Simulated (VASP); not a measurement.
# TaRu (Pmm2) in VASP: a series of runs, part 2 of 2

VASP 6.6.1. The steps go on from the part before.

## Step 5: Single point, PBE

INCAR reads:

```
SYSTEM = TaRu
ALGO     = Normal         ! electronic algorithm
EDIFF    = 1E-6           ! SCF threshold, eV
ENCUT    = 520            ! plane-wave cutoff, eV
GGA      = PE             ! functional
ISIF     = 2              ! what is computed and relaxed
ISMEAR   = -1             ! smearing method
LASPH    = .TRUE.         ! aspherical terms in the spheres
LCHARG   = .FALSE.        ! write CHGCAR
LREAL    = .FALSE.        ! projectors in reciprocal space
LWAVE    = .FALSE.        ! write WAVECAR
NBANDS   = 20             ! bands
NELM     = 100            ! most SCF steps
PREC     = Accurate       ! precision mode
SIGMA    = 0.05           ! smearing width, eV
```

KPOINTS reads:

```
k-points
0
G
  7 7 6
  0 0 0
```

POSCAR reads:

```
TaRu
1.0
    3.0530000000      0.0000000000      0.0000000000
    0.0000000000      3.0530000000      0.0000000000
    0.0000000000      0.0000000000      3.3890000000
Ta Ru
1 1
Direct
    0.5000000000      0.5163773338      0.5000000000
    0.0000000000      0.0000000000      0.0000000000
```

Potentials or basis: VASP PAW PBE potentials, release 64 (Ta_pv, Ru_pv).

Launch:

```sh
cat potpaw_PBE.64/Ta_pv/POTCAR potpaw_PBE.64/Ru_pv/POTCAR > POTCAR
mpirun -np 1 vasp_std > vasp.out
```

OUTCAR:

```text
SYSTEM = TaRu
   EDIFF = 1E-6
   ENCUT = 520
   GGA = PE
   ISIF = 2
   ISMEAR = -1
   LASPH = .TRUE.
   LREAL = .FALSE.
   NELM = 100
   PREC = Accurate

 ion  position               nearest neighbor table
   1  0.500  0.516  0.500-   2 2.72   2 2.72   2 2.72   2 2.72   2 2.77   2 2.77   2 2.77   2 2.77

   2  0.000  0.000  0.000-   1 2.72   1 2.72   1 2.72   1 2.72   1 2.77   1 2.77   1 2.77   1 2.77

  LATTYP: Found a simple tetragonal cell.
 ALAT       =     3.0530000000
 C/A-ratio  =     1.1100556829

  Lattice vectors:

 A1 = (   3.0530000000,   0.0000000000,   0.0000000000)
 A2 = (   0.0000000000,   3.0530000000,   0.0000000000)
 A3 = (   0.0000000000,   0.0000000000,   3.3890000000)

Analysis of symmetry for initial positions (statically):
=====================================================================
 Subroutine PRICEL returns:
 Original cell was already a primitive cell.

 Routine SETGRP: Setting up the symmetry group for a
 simple tetragonal supercell.

 Subroutine GETGRP returns: Found  4 space group operations
 (whereof  4 operations were pure point group operations)
 out of a pool of 16 trial point group operations.

The static configuration has the point symmetry C_2v.

Analysis of symmetry for dynamics (positions and initial velocities):
=====================================================================
 Subroutine PRICEL returns:
 Original cell was already a primitive cell.

 Routine SETGRP: Setting up the symmetry group for a
 simple tetragonal supercell.

 Subroutine GETGRP returns: Found  4 space group operations
 (whereof  4 operations were pure point group operations)
 out of a pool of 16 trial point group operations.

The dynamic configuration has the point symmetry C_2v.

 Subroutine INISYM returns: Found  4 space group operations
 (whereof  4 operations are pure point group operations),
 and found     1 'primitive' translations

----------------------------------------------------------------------------------------

                                     Primitive cell

  volume of cell :      31.5882

  direct lattice vectors                    reciprocal lattice vectors
     3.053000000  0.000000000  0.000000000     0.327546675  0.000000000  0.000000000
     0.000000000  3.053000000  0.000000000     0.000000000  0.327546675  0.000000000
     0.000000000  0.000000000  3.389000000     0.000000000  0.000000000  0.295072293

  length of vectors
     3.053000000  3.053000000  3.389000000     0.327546675  0.327546675  0.295072293

  position of ions in fractional coordinates (direct lattice)
     0.500000000  0.516377334  0.500000000
     0.000000000  0.000000000  0.000000000

  ion indices of the primitive-cell ions
   primitive index   ion index
                 1           1
                 2           2

----------------------------------------------------------------------------------------

 KPOINTS: k-points

Automatic generation of k-mesh.
 Grid dimensions read from file:
 generate k-points for:    7    7    6

 Generating k-lattice:

  Cartesian coordinates                     Fractional coordinates (reciprocal lattice)
     0.046792382  0.000000000  0.000000000     0.142857143  0.000000000  0.000000000
     0.000000000  0.046792382  0.000000000     0.000000000  0.142857143  0.000000000
     0.000000000  0.000000000  0.049178715     0.000000000  0.000000000  0.166666667

  Length of vectors
     0.046792382  0.046792382  0.049178715

  Shift w.r.t. Gamma in fractional coordinates (k-lattice)
     0.000000000  0.000000000  0.000000000

 Subroutine IBZKPT returns following result:
 ===========================================

 Found     64 irreducible k-points:

 Following reciprocal coordinates:
            Coordinates               Weight
  0.000000  0.000000  0.000000      1.000000
  0.142857  0.000000  0.000000      2.000000
  0.000000  0.142857  0.000000      2.000000
  0.285714  0.000000  0.000000      2.000000
  0.000000  0.285714  0.000000      2.000000
  0.428571  0.000000  0.000000      2.000000
[... 16 lines left out ...]
  0.000000  0.428571  0.166667      4.000000
  0.142857  0.142857  0.166667      8.000000
 [... further k-points ...]
   k-points           NKPTS =     64   k-points in BZ     NKDIM =     64   number of bands    NBANDS=     20
   number of dos      NEDOS =    301   number of ions     NIONS =      2
   total plane-waves  NPLWV =  16128
   dimension x,y,z NGX =    24 NGY =   24 NGZ =   28
   dimension x,y,z NGXF=    48 NGYF=   48 NGZF=   56
   ions per type =               1   1
   NGX,Y,Z   is equivalent  to a cutoff of  13.07, 13.07, 13.74 a.u.
   NGXF,Y,Z  is equivalent  to a cutoff of  26.14, 26.14, 27.47 a.u.
 SYSTEM =  TaRu
   PREC   = accura    normal or accurate (medium, high low for compatibility)
   ISTART =      0    job   : 0-new  1-cont  2-samecut
   ICHARG =      2    charge: 1-file 2-atom 10-const
   ISPIN  =      1    spin polarized calculation?
   LNONCOLLINEAR =      F non collinear calculations
   LSORBIT =      F    spin-orbit coupling
   LASPH  =      T    aspherical Exc in radial PAW
   ENCUT  =  520.0 eV  38.22 Ry    6.18 a.u.   5.68  5.68  6.30*2*pi/ulx,y,z
   NELM   =    100;   NELMIN=  2; NELMDL= -5     # of ELM steps
   EDIFF  = 0.1E-05   stopping-criterion for ELM
   LREAL  =      F    real-space projection
   EDIFFG = 0.1E-04   stopping-criterion for IOM
   NSW    =      0    number of steps for IOM
   IBRION =     -1    ionic relax: 0-MD 1-quasi-New 2-CG
   NFREE  =      0    steps in history (QN), initial steepest desc. (CG)
   ISIF   =      2    stress and relaxation
   ISYM   =      2    0-nonsym 1-usesym 2-fastsym
   POTIM  = 0.5000    time-step for ionic-motion
   TEBEG  =    0.0;   TEEND  =   0.0 temperature during run
   PSTRESS=    0.0 pullay stress
   NELECT =      25.0000    total number of electrons
   NUPDOWN=      -1.0000    fix difference up-down
   EMIN   =  10.00;   EMAX   =-10.00  energy-range for DOS
   EFERMI =   0.00;   METHOD = LEGACY
   ISMEAR =    -1;   SIGMA  =   0.05  broadening in eV -4-tet -1-fermi 0-gaus
   EFERMI_NEDOS =   21; number of points for ismear=-14 and -15
   IALGO  =     38    algorithm
   IMIX   =      4    mixing-type and parameters
     AMIX     =   0.40;   BMIX     =  1.00
     AMIX_MAG =   1.60;   BMIX_MAG =  1.00
  volume/ion in A,a.u.               =      15.79       106.58
  Fermi-wavevector in a.u.,A,eV,Ry     =   1.514304  2.861620 31.199751  2.293117
  Thomas-Fermi vector in A             =   2.623980
   LORBIT       =      0    0 simple, 1 ext, 2 COOP (PROOUT), +10 PAW based schemes
   GGA     = PE    functional components
   LHFCALC =     F    Hartree Fock is set to
   AEXX    =    0.0000 exact exchange contribution
   IVDW    =     0    specifies the selected vdW correction
   LEPSILON=     F    determine dielectric tensor
   LRPA    =     F    only Hartree local field effects (RPA)
 non-spin polarized calculation
  energy-cutoff  :      520.00
  volume of cell :       31.59
 maximum number of plane-waves:       862
 NGX is ok and might be reduce to    24
   NGX = 11   NGY = 11   NGZ = 13

 number of electron      25.0000007 magnetization

 Free energy of the ion-electron system (eV)
  ---------------------------------------------------
  ext. energy  EPLUGINS =         0.00000000
  ---------------------------------------------------
  free energy    TOTEN  =       -21.67302035 eV

  energy without entropy =      -21.65958897  energy(sigma->0) =      -21.66630466

 E-fermi :   9.4249     XC(G=0): -13.2677

 val. band max:        9.3834822900   @ k =   0.0000   0.0000   0.5000
 cond. band min:       9.4704445821   @ k =   0.0000   0.1429   0.1667
 fundamental gap:      0.0869622921
 Fermi energy:         9.4249367079

 k-point     1 :       0.0000    0.0000    0.0000
  band No.  band energies     occupation
      1     -33.6389      2.00000
      2     -33.5563      2.00000
      3     -33.5524      2.00000
      4     -25.4896      2.00000
      5     -25.3614      2.00000
      6     -25.3610      2.00000
[... 12 lines left out ...]
     19      18.7349      0.00000
     20      18.7688      0.00000
[... 507 lines left out ...]
 k-point    24 :       0.1429    0.1429    0.1667
  band No.  band energies     occupation
      1     -33.6407      2.00000
      2     -33.5807      2.00000
      3     -33.5753      2.00000
      4     -25.5314      2.00000
      5     -25.4493      2.00000
      6     -25.4372      2.00000
[... 12 lines left out ...]
     19      19.6971      0.00000
     20      19.9932      0.00000

 [... further k-points ...]

------------------------ aborting loop because EDIFF is reached ----------------------------------------

  FORCE on cell =-STRESS in cart. coord.  units (eV):
  Direction    XX          YY          ZZ          XY          YZ          ZX
  --------------------------------------------------------------------------------------
  -------------------------------------------------------------------------------------
  Total        0.7114540      0.6547682      0.3048154      0.0000000      0.0000000      0.0000000
  in kB       36.0854601     33.2103150     15.4604568      0.0000000      0.0000000      0.0000000
  external PRESSURE =      28.2520773 kB  Pullay stress =       0.0000000 kB

 VOLUME and BASIS-vectors are now :
 -----------------------------------------------------------------------------
  energy-cutoff  :      520.00
  volume of cell :       31.59
      direct lattice vectors                 reciprocal lattice vectors
     3.053000000  0.000000000  0.000000000     0.327546675  0.000000000  0.000000000
     0.000000000  3.053000000  0.000000000     0.000000000  0.327546675  0.000000000
     0.000000000  0.000000000  3.389000000     0.000000000  0.000000000  0.295072293

 POSITION                                       TOTAL-FORCE (eV/Angst)
 -----------------------------------------------------------------------------------
      1.52650      1.57650      1.69450         0.000000     -0.281014      0.000000
      0.00000      0.00000      0.00000         0.000000      0.281014      0.000000
 -----------------------------------------------------------------------------------
    total drift:                                0.000000      0.000299     -0.000000

  FREE ENERGIE OF THE ION-ELECTRON SYSTEM (eV)
  ---------------------------------------------------
  free  energy   TOTEN  =       -21.6730203529 eV

  energy  without entropy=      -21.6595889744  energy(sigma->0) =      -21.66630466
```

Run time: 17 s. Hardware: 1 thread of Intel Xeon Platinum 8488C (Sapphire Rapids), shared host; peak memory 0.17 GiB.

What came out:

```yaml
Free_energy: -21.6730 eV
Pressure: 2.8 GPa
Largest_force: 0.281 eV/Å
Band_gap_on_the_k_mesh: none (metal or under the smearing width)
```

Forces in eV/Å, atoms in the order of the input:
```
Ta   0.000 -0.281  0.000
Ru   0.000  0.281  0.000
```

The run has no spin-orbit coupling, so splittings on Ta are missing.
